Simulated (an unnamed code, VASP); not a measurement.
**Cross-check of BN between VASP and the unnamed code**

One calculation is typed for both programs; each brings its own data sets. How far apart do they land? The cell is taken from a series of runs on this material, whose earlier steps may have relaxed, scaled, displaced or heated it; both programs get it as it stands.

Main program and level: unnamed code; plane waves, with VASP 6.6.1 beside it; PBE.

### 1. Set-up

It takes space group R3m (No. 160, trigonal). The conventional cell has a = 2.460 Å, b = 2.460 Å, c = 6.318 Å, α = 90.00°, β = 90.00°, γ = 120.00°. Nearest to B lie 4 N at 1.52 to 1.57 Å. Nearest to N lie 4 B at 1.52 to 1.57 Å. Farther neighbours and most contacts between anions are not listed.

As a file:

```cif
data_structure
_symmetry_space_group_name_H-M 'R3m:H'
_symmetry_Int_Tables_number 160
_cell_length_a 2.4601
_cell_length_b 2.4601
_cell_length_c 6.3181
_cell_angle_alpha 90.000
_cell_angle_beta 90.000
_cell_angle_gamma 120.000
_cell_volume 33.12
loop_
_atom_site_label
_atom_site_type_symbol
_atom_site_symmetry_multiplicity
_atom_site_Wyckoff_symbol
_atom_site_fract_x
_atom_site_fract_y
_atom_site_fract_z
_atom_site_occupancy
B1 B 3 a 0.66667 0.33333 0.33279 1
N1 N 3 a 0.66667 0.33333 0.08387 1
```

### 2. VASP: zone-centre phonons, PBE, pair 1

Second derivatives magnify differences that forces hide, and they need a tight electronic threshold.

Lines of VASP's logs that name or quote its potential files are left out.

Contents of INCAR:

```
SYSTEM = BN
PREC = Accurate
ENCUT = 600
EDIFF = 1E-08
NELM = 120
ISMEAR = 0
SIGMA = 0.01
LREAL = .FALSE.
ALGO = Normal
GGA = PE
NBANDS = 10
LORBIT = 11
LWAVE = .FALSE.
LCHARG = .FALSE.
ISIF = 2
IBRION = 8
LEPSILON = .TRUE.
LASPH = .TRUE.
GGA_COMPAT = .FALSE.
EFERMI = MIDGAP
KPAR = 2
```

Contents of POSCAR:

```
BN
1.0
    0.0562170745      1.7957781916      1.7957781916
    1.7957781916      0.0562170745      1.7957781916
    1.7957781916      1.7957781916      0.0562170745
B N
1 1
Direct
    0.0005404182      0.0005404182      0.0005404182
    0.2494595818      0.2494595818      0.2494595818
```

Contents of KPOINTS:

```
Automatic mesh
0
Gamma
12 12 12
0 0 0
```

Potentials, in the order of the species: B and N (PBE family, release 64).

Launch:

```console
> mpirun -np 2 vasp_std
```

Numbers of over 12 decimals in the logs are rounded to 6 here.

Output:

```text
[banner, memory and clock lines left out]
running    2 mpi-ranks, on    1 nodes
 distrk:  each k-point on    1 cores,    2 groups
 distr:  one band on    1 cores,    1 groups

 POSCAR found type information on POSCAR B N
 POSCAR found :  2 types and       2 ions
 LDA part: xc-table for (Slater+PW92), standard interpolation
 POSCAR, INCAR and KPOINTS ok, starting setup
 FFT: planning ... GRIDC
 FFT: planning ... GRID_SOFT
 FFT: planning ... GRID
 WAVECAR not read
 entering main loop
       N       E                     dE             d eps       ncg     rms          rms(c)
DAV:   1     0.152540390522E+02    0.15254E+02   -0.55586E+03  3860   0.900E+02
DAV:   2    -0.178395967290E+02   -0.33094E+02   -0.32140E+02  4502   0.203E+02
DAV:   3    -0.184049726020E+02   -0.56538E+00   -0.56460E+00  4460   0.230E+01
DAV:   4    -0.184056951676E+02   -0.72257E-03   -0.72254E-03  4176   0.891E-01
DAV:   5    -0.184056958442E+02   -0.67654E-06   -0.67656E-06  4346   0.279E-02    0.711E+00
DAV:   6    -0.174284574756E+02    0.97724E+00   -0.29832E+00  4626   0.118E+01    0.351E+00
DAV:   7    -0.173310155934E+02    0.97442E-01   -0.13642E-01  4292   0.325E+00    0.199E+00
DAV:   8    -0.173145120148E+02    0.16504E-01   -0.41975E-02  4358   0.164E+00    0.238E-01
DAV:   9    -0.173147606046E+02   -0.24859E-03   -0.81968E-04  4098   0.292E-01    0.867E-02
DAV:  10    -0.173148313636E+02   -0.70759E-04   -0.11303E-04  4256   0.102E-01    0.161E-02
DAV:  11    -0.173148358302E+02   -0.44666E-05   -0.70848E-06  4480   0.247E-02    0.885E-03
DAV:  12    -0.173148360081E+02   -0.17793E-06   -0.10924E-06  4218   0.861E-03    0.133E-03
DAV:  13    -0.173148360503E+02   -0.42218E-07   -0.46178E-08  4292   0.217E-03    0.236E-04
DAV:  14    -0.173148360613E+02   -0.10930E-07   -0.25973E-09  2390   0.482E-04    0.126E-04
DAV:  15    -0.173148360620E+02   -0.69520E-09   -0.16959E-10  2096   0.192E-04
   1 F= -.17314836E+02 E0= -.17314836E+02  d E =0.000000E+00
 Linear response reoptimize wavefunctions to high precision
DAV:   1    -0.173148360616E+02    0.32981E-09   -0.17712E-11  2502   0.346E-05
DAV:   2    -0.173148360616E+02    0.17735E-10   -0.75845E-13  2048   0.818E-06
 Linear response G [H, r] |phi>, progress :
  Direction:   1
       N       E                     dE             d eps       ncg     rms
RMM:   1    -0.349905492241E+02   -0.34991E+02   -0.67135E+00  8700   0.541E+01
RMM:   2    -0.307863453412E+02    0.42042E+01   -0.10261E+00  6034   0.111E+01
RMM:   3    -0.307914011126E+02   -0.50558E-02   -0.42638E-03  6402   0.503E-01
RMM:   4    -0.307913765624E+02    0.24550E-04   -0.74077E-05  6742   0.313E-02
RMM:   5    -0.307913714013E+02    0.51611E-05   -0.48528E-06  6549   0.254E-03
RMM:   6    -0.307913709859E+02    0.41538E-06   -0.52077E-07  5743   0.258E-04
RMM:   7    -0.307913709522E+02    0.33773E-07   -0.18591E-07  4745   0.887E-05
RMM:   8    -0.307913709506E+02    0.15104E-08   -0.17726E-07  4630   0.796E-05
RMM:   9    -0.307913709502E+02    0.39766E-09   -0.17263E-07  4437   0.796E-05
RMM:  10    -0.307913709503E+02   -0.42100E-11   -0.16910E-07  4103   0.796E-05
RMM:  11    -0.307913709502E+02    0.56758E-10   -0.15804E-07  3361   0.796E-05
 Linear response G [H, r] |phi>, progress :
  Direction:   2
       N       E                     dE             d eps       ncg     rms
RMM:   1    -0.339388363124E+02   -0.33939E+02   -0.11810E+01  8955   0.511E+01
RMM:   2    -0.326413601507E+02    0.12975E+01   -0.72438E-01  6018   0.977E+00
RMM:   3    -0.326478527166E+02   -0.64926E-02   -0.29246E-03  6434   0.428E-01
RMM:   4    -0.326478405429E+02    0.12174E-04   -0.73063E-05  6884   0.252E-02
RMM:   5    -0.326478347689E+02    0.57740E-05   -0.59216E-06  6667   0.202E-03
RMM:   6    -0.326478343632E+02    0.40570E-06   -0.17743E-06  5813   0.260E-04
RMM:   7    -0.326478343244E+02    0.38801E-07   -0.13859E-06  4817   0.145E-04
RMM:   8    -0.326478343245E+02   -0.12142E-09   -0.13876E-06  4873   0.140E-04
RMM:   9    -0.326478343246E+02   -0.53390E-10   -0.13916E-06  4839   0.140E-04
RMM:  10    -0.326478343246E+02    0.28209E-10   -0.14125E-06  4623   0.140E-04
 Linear response G [H, r] |phi>, progress :
  Direction:   3
       N       E                     dE             d eps       ncg     rms
RMM:   1    -0.257396400724E+02   -0.25740E+02    0.71446E+01  8555   0.541E+01
RMM:   2    -0.252301790975E+02    0.50946E+00   -0.99072E-01  6048   0.105E+01
RMM:   3    -0.252347386131E+02   -0.45595E-02   -0.44534E-03  6411   0.522E-01
RMM:   4    -0.252347342158E+02    0.43973E-05   -0.36859E-05  6815   0.336E-02
RMM:   5    -0.252347327551E+02    0.14607E-05   -0.62865E-07  6568   0.276E-03
RMM:   6    -0.252347326834E+02    0.71716E-07    0.27801E-07  5888   0.285E-04
RMM:   7    -0.252347326780E+02    0.54179E-08    0.32714E-07  4727   0.105E-04
RMM:   8    -0.252347326774E+02    0.53173E-09    0.33568E-07  4683   0.965E-05
RMM:   9    -0.252347326774E+02    0.43087E-10    0.33717E-07  4488   0.965E-05
RMM:  10    -0.252347326773E+02    0.44359E-10    0.34172E-07  4143   0.965E-05
 Linear response to external field (no local field effect), progress :
  Direction:   1
       N       E                     dE             d eps       ncg     rms          rms(c)
RMM:   1    -0.122479043790E+00   -0.12248E+00   -0.36591E-01  8433   0.206E+00
[...]
RMM:   3    -0.813587825885E-01   -0.10713E-05   -0.56261E-07  6287   0.688E-03
RMM:   4    -0.813587849854E-01   -0.23969E-08   -0.23439E-09  6066   0.390E-04
 change of polarisation eV/A/(eV/A) component  3 :     0.014    -0.041     0.163
 dielectric tensor                  component  3 :     0.228    -0.680     3.667
 Linear response to external field, progress :
  Direction:   1
       N       E                     dE             d eps       ncg     rms          rms(c)
RMM:   1    -0.110990989539E+00   -0.11099E+00   -0.32560E-01 21509   0.197E+00
RMM:   2    -0.111536808611E+00   -0.54582E-03   -0.34077E-04 15461   0.179E-01    0.560E-01
RMM:   3    -0.110756320883E+00    0.78049E-03   -0.85006E-04 15781   0.229E-01    0.337E-01
RMM:   4    -0.116240312630E+00   -0.54840E-02   -0.12034E-03 15748   0.280E-01    0.457E-02
RMM:   5    -0.117083016596E+00   -0.84270E-03   -0.19513E-05 15864   0.390E-02    0.425E-03
RMM:   6    -0.117124101633E+00   -0.41085E-04   -0.15869E-07 16214   0.396E-03    0.227E-03
RMM:   7    -0.117142043611E+00   -0.17942E-04   -0.61487E-08 15933   0.258E-03    0.300E-04
RMM:   8    -0.117146214889E+00   -0.41713E-05   -0.20789E-09 15830   0.497E-04    0.490E-05
RMM:   9    -0.117146301823E+00   -0.86934E-07   -0.10032E-10 13450   0.834E-05    0.899E-06
 change of polarisation eV/A/(eV/A) component  1 :     0.217     0.035    -0.023
 dielectric tensor                  component  1 :     4.565     0.571    -0.382
 Linear response to external field, progress :
  Direction:   2
       N       E                     dE             d eps       ncg     rms          rms(c)
RMM:   1    -0.110990902187E+00   -0.11099E+00   -0.32560E-01 21508   0.197E+00
RMM:   2    -0.111536833280E+00   -0.54593E-03   -0.33991E-04 15457   0.179E-01    0.560E-01
RMM:   3    -0.110756358323E+00    0.78047E-03   -0.84950E-04 15784   0.229E-01    0.337E-01
RMM:   4    -0.116240293741E+00   -0.54839E-02   -0.12026E-03 15748   0.280E-01    0.457E-02
RMM:   5    -0.117082769521E+00   -0.84248E-03   -0.19512E-05 15867   0.390E-02    0.426E-03
RMM:   6    -0.117124191935E+00   -0.41422E-04   -0.16167E-07 16209   0.397E-03    0.227E-03
RMM:   7    -0.117142085756E+00   -0.17894E-04   -0.62652E-08 15930   0.258E-03    0.305E-04
RMM:   8    -0.117146303171E+00   -0.42174E-05   -0.27886E-09 15850   0.503E-04    0.490E-05
RMM:   9    -0.117146388863E+00   -0.85692E-07   -0.24446E-10 13443   0.834E-05    0.889E-06
 change of polarisation eV/A/(eV/A) component  2 :     0.022     0.217    -0.010
 dielectric tensor                  component  2 :     0.356     4.565    -0.167
 Linear response to external field, progress :
  Direction:   3
       N       E                     dE             d eps       ncg     rms          rms(c)
RMM:   1    -0.110990532458E+00   -0.11099E+00   -0.32560E-01 21502   0.197E+00
RMM:   2    -0.111536794587E+00   -0.54626E-03   -0.34180E-04 15462   0.179E-01    0.560E-01
RMM:   3    -0.110756339074E+00    0.78046E-03   -0.85036E-04 15779   0.229E-01    0.337E-01
RMM:   4    -0.116240312413E+00   -0.54840E-02   -0.12037E-03 15745   0.280E-01    0.457E-02
RMM:   5    -0.117082958814E+00   -0.84265E-03   -0.19508E-05 15868   0.390E-02    0.425E-03
RMM:   6    -0.117124139575E+00   -0.41181E-04   -0.16083E-07 16209   0.396E-03    0.227E-03
RMM:   7    -0.117142072004E+00   -0.17932E-04   -0.62120E-08 15931   0.258E-03    0.301E-04
RMM:   8    -0.117146253589E+00   -0.41816E-05   -0.22555E-09 15831   0.498E-04    0.489E-05
RMM:   9    -0.117146339670E+00   -0.86081E-07   -0.79874E-11 13429   0.830E-05    0.897E-06
 change of polarisation eV/A/(eV/A) component  3 :     0.034    -0.023     0.217
 dielectric tensor                  component  3 :     0.565    -0.377     4.565
 Linear response DOF=           2
 Linear response progress:
  Degree of freedom:   1/  2
       N       E                     dE             d eps       ncg     rms          rms(c)
RMM:   1    -0.422214013523E-01   -0.42221E-01   -0.23106E-02 24123   0.146E+00
RMM:   2    -0.369880361447E-01    0.52334E-02   -0.37943E-04 14712   0.340E-01    0.153E-01
RMM:   3    -0.369882141388E-01   -0.17799E-06    0.81332E-05 15434   0.844E-02    0.862E-02
RMM:   4    -0.373020889638E-01   -0.31387E-03   -0.16760E-05 15432   0.942E-02    0.932E-03
RMM:   5    -0.373178962770E-01   -0.15807E-04    0.62204E-06 15821   0.847E-03    0.363E-03
RMM:   6    -0.373071208472E-01    0.10775E-04    0.39022E-06 15781   0.467E-03    0.558E-04
RMM:   7    -0.373044712613E-01    0.26496E-05    0.33216E-07 16032   0.812E-04    0.117E-04
RMM:   8    -0.373038654844E-01    0.60578E-06   -0.48576E-08 16099   0.182E-04    0.356E-05
RMM:   9    -0.373038458353E-01    0.19649E-07   -0.53548E-08 16225   0.422E-05    0.203E-06
RMM:  10    -0.373038447659E-01    0.10694E-08   -0.39303E-08 15099   0.608E-06    0.976E-07
 first order change of Fermi-energy   0.84138E+00
 force on displaced ion       1 direction 1 : -28.548   1.985   1.985
 Born effective charge ion    1 direction 1 :   1.881   0.030   0.030
 Linear response progress:
  Degree of freedom:   2/  2
       N       E                     dE             d eps       ncg     rms          rms(c)
RMM:   1    -0.234010828561E+00   -0.23401E+00    0.11836E-01 19979   0.338E+00
RMM:   2    -0.228573481486E+00    0.54373E-02   -0.24812E-03 14557   0.543E-01    0.241E-01
RMM:   3    -0.229713755204E+00   -0.11403E-02   -0.46365E-04 14235   0.174E-01    0.129E-01
RMM:   4    -0.232044647362E+00   -0.23309E-02   -0.43554E-04 13862   0.173E-01    0.257E-02
RMM:   5    -0.232135014746E+00   -0.90367E-04   -0.85743E-06 15939   0.326E-02    0.157E-03
RMM:   6    -0.232156308051E+00   -0.21293E-04   -0.12547E-06 15709   0.191E-03    0.564E-04
RMM:   7    -0.232150525431E+00    0.57826E-05   -0.48485E-07 15953   0.620E-04    0.215E-04
RMM:   8    -0.232150295561E+00    0.22987E-06   -0.40757E-07 16082   0.248E-04    0.296E-05
RMM:   9    -0.232150236713E+00    0.58848E-07   -0.38857E-07 16172   0.497E-05    0.630E-06
RMM:  10    -0.232150199097E+00    0.37616E-07   -0.38905E-07 16558   0.155E-05    0.182E-06
RMM:  11    -0.232150205267E+00   -0.61691E-08   -0.39217E-07 14555   0.105E-05    0.265E-07
RMM:  12    -0.232150207992E+00   -0.27258E-08   -0.40214E-07  9391   0.872E-06    0.707E-08
 first order change of Fermi-energy  -0.84079E+00
 force on displaced ion       2 direction 1 : -28.551   1.983   1.983
 Born effective charge ion    2 direction 1 :  -1.880  -0.030  -0.030
 Born effective charges drift removed
 Linear response finished
```

Parts of OUTCAR (step 2):

```text
ion  position               nearest neighbor table
   1  0.001  0.001  0.001-   2 1.52   2 1.52   2 1.52   2 1.57
   2  0.249  0.249  0.249-   1 1.52   1 1.52   1 1.52   1 1.57

  LATTYP: Found a trigonal (rhomboedric) cell.
 ALAT       =     2.5402360100
 COS(alpha) =     0.5310449176

 Subroutine GETGRP returns: Found  6 space group operations
 (whereof  6 operations were pure point group operations)

The static configuration has the point symmetry C_3v.

 Found    189 irreducible k-points:

   k-points           NKPTS =    189   k-points in BZ     NKDIM =    189   number of bands    NBANDS=     10

   dimension x,y,z NGX =    20 NGY =   20 NGZ =   20
   dimension x,y,z NGXF=    40 NGYF=   40 NGZF=   40

   ENCUT  =  600.0 eV  44.10 Ry    6.64 a.u.   5.07  5.07  5.07*2*pi/ulx,y,z

   NELECT =       8.0000    total number of electrons

 k-points in reciprocal lattice and weights: Automatic mesh
   0.00000000  0.00000000  0.00000000       0.001
   0.08333333  0.00000000  0.00000000       0.003
   0.16666667 -0.00000000 -0.00000000       0.003
   0.25000000  0.00000000  0.00000000       0.003
   0.33333333  0.00000000  0.00000000       0.003
   0.41666667 -0.00000000 -0.00000000       0.003
   0.50000000  0.00000000  0.00000000       0.002
   0.08333333  0.08333333  0.00000000       0.003
   0.16666667  0.08333333 -0.00000000       0.007
[...]
-0.41666667  0.50000000  0.41666667       0.003
   0.50000000  0.50000000  0.50000000       0.001

 average (electrostatic) potential at core
       1 -23.5350       2 -59.5798

  Total        2.3017981      2.3017981      2.3017981     -1.1425898     -1.1425898     -1.1425898
  in kB      334.0954570    334.0954570    334.0954570   -165.8416732   -165.8416732   -165.8416732
  external PRESSURE =     334.0954570 kB  Pullay stress =       0.0000000 kB

  energy-cutoff  :      600.00
  volume of cell :       11.04
      direct lattice vectors                 reciprocal lattice vectors
     0.056217074  1.795778192  1.795778192    -0.291858484  0.282999157  0.282999157
     1.795778192  0.056217074  1.795778192     0.282999157 -0.291858484  0.282999157
     1.795778192  1.795778192  0.056217074     0.282999157  0.282999157 -0.291858484

 POSITION                                       TOTAL-FORCE (eV/Angst)
 -----------------------------------------------------------------------------------
      0.00197      0.00197      0.00197         0.008063      0.008063      0.008063
      0.90997      0.90997      0.90997        -0.008063     -0.008063     -0.008063
 -----------------------------------------------------------------------------------
    total drift:                                0.000039      0.000039      0.000039

 MACROSCOPIC STATIC DIELECTRIC TENSOR (including local field effects in DFT)
 ------------------------------------------------------
           4.564977     0.094381     0.094381
           0.094381     4.564977     0.094381
           0.094381     0.094381     4.564977
 ------------------------------------------------------

 PIEZOELECTRIC TENSOR (including local field effects)  for field in x, y, z        (C/m^2)
          XX          YY          ZZ          XY          YZ          ZX
  --------------------------------------------------------------------------------
  x     0.02191    -0.03633    -0.03633    -0.02084    -1.04254    -0.02084
  y    -0.03633     0.02191    -0.03633    -0.02084    -0.02084    -1.04254
  z    -0.03633    -0.03633     0.02191    -1.04254    -0.02084    -0.02084

 BORN EFFECTIVE CHARGES (including local field effects) (in |e|, cummulative output)
 ---------------------------------------------------------------------------------
 ion    1
    1     1.88047     0.02946     0.02946
    2     0.02946     1.88047     0.02946
    3     0.02946     0.02946     1.88047
 ion    2
    1    -1.88047    -0.02946    -0.02946
    2    -0.02946    -1.88047    -0.02946
    3    -0.02946    -0.02946    -1.88047

 Eigenvectors and eigenvalues of the dynamical matrix
 ----------------------------------------------------

   1 f  =   34.974810 THz   219.753213 2PiTHz 1166.634089 cm-1   144.644127 meV
             X         Y         Z           dx          dy          dz
      0.001971  0.001971  0.001971    -0.590622    0.152112    0.438510
      0.909972  0.909972  0.909972     0.519016   -0.133670   -0.385346

   2 f  =   34.974810 THz   219.753213 2PiTHz 1166.634089 cm-1   144.644127 meV
             X         Y         Z           dx          dy          dz
      0.001971  0.001971  0.001971    -0.165352    0.594169   -0.428817
      0.909972  0.909972  0.909972     0.145305   -0.522134    0.376829

   3 f  =   31.381220 THz   197.174019 2PiTHz 1046.764820 cm-1   129.782239 meV
             X         Y         Z           dx          dy          dz
      0.001971  0.001971  0.001971    -0.433676   -0.433676   -0.433676
      0.909972  0.909972  0.909972     0.381128    0.381128    0.381128

   4 f/i=    0.000722 THz     0.004534 2PiTHz    0.024069 cm-1     0.002984 meV
             X         Y         Z           dx          dy          dz
      0.001971  0.001971  0.001971     0.456332   -0.476539    0.020207
      0.909972  0.909972  0.909972     0.519290   -0.542284    0.022995

   5 f/i=    0.000722 THz     0.004534 2PiTHz    0.024069 cm-1     0.002984 meV
             X         Y         Z           dx          dy          dz
      0.001971  0.001971  0.001971    -0.286796   -0.251797    0.538594
      0.909972  0.909972  0.909972    -0.326364   -0.286536    0.612900

   6 f/i=    0.001855 THz     0.011654 2PiTHz    0.061869 cm-1     0.007671 meV
             X         Y         Z           dx          dy          dz
      0.001971  0.001971  0.001971     0.381128    0.381128    0.381128
      0.909972  0.909972  0.909972     0.433676    0.433676    0.433676

 MACROSCOPIC STATIC DIELECTRIC TENSOR IONIC CONTRIBUTION
 ------------------------------------------------------
           2.062430     0.222922     0.222922
           0.222922     2.062430     0.222922
           0.222922     0.222922     2.062430
 ------------------------------------------------------

 ELASTIC MODULI CONTR FROM IONIC RELAXATION (kBar)
 Direction    XX          YY          ZZ          XY          YZ          ZX
 --------------------------------------------------------------------------------
 XX         -38.3699    -37.2815    -37.2815      7.9050     24.1494      7.4782
 YY         -37.2815    -38.3699    -37.2815      7.4782      7.9050     24.1494
 ZZ         -37.2815    -37.2815    -38.3699     24.1494      7.4782      7.9050
 XY           7.9050      7.4782     24.1494   -170.5935     78.3775     78.3775
 YZ          24.1494      7.9050      7.4782     78.3775   -170.5935     78.3775
 ZX           7.4782     24.1494      7.9050     78.3775     78.3775   -170.5935
 --------------------------------------------------------------------------------

 PIEZOELECTRIC TENSOR IONIC CONTR  for field in x, y, z        (C/m^2)
          XX          YY          ZZ          XY          YZ          ZX
  --------------------------------------------------------------------------------
  x    -0.19501    -0.15290    -0.15290    -0.14552     0.48286    -0.16203
  y    -0.15290    -0.19501    -0.15290    -0.16203    -0.14552     0.48286
  z    -0.15290    -0.15290    -0.19501     0.48286    -0.16203    -0.14552
```

(Continued in part 2 of 3.)

[Lines on the potential files, build, host, timing and source positions are cut from VASP's logs without a mark.]

[Logs are printed without paths, hosts, clocks, repeated set-up lines and the standing remarks that a program may print on its own settings, such as how far it seeks lower states.]

[Hosts, paths, dates, database ids (printed as entryN), source tags and the programs' standing remarks are cut or masked in the printed files.]

[VASP runs that did not converge can be left out without a line of their own.]
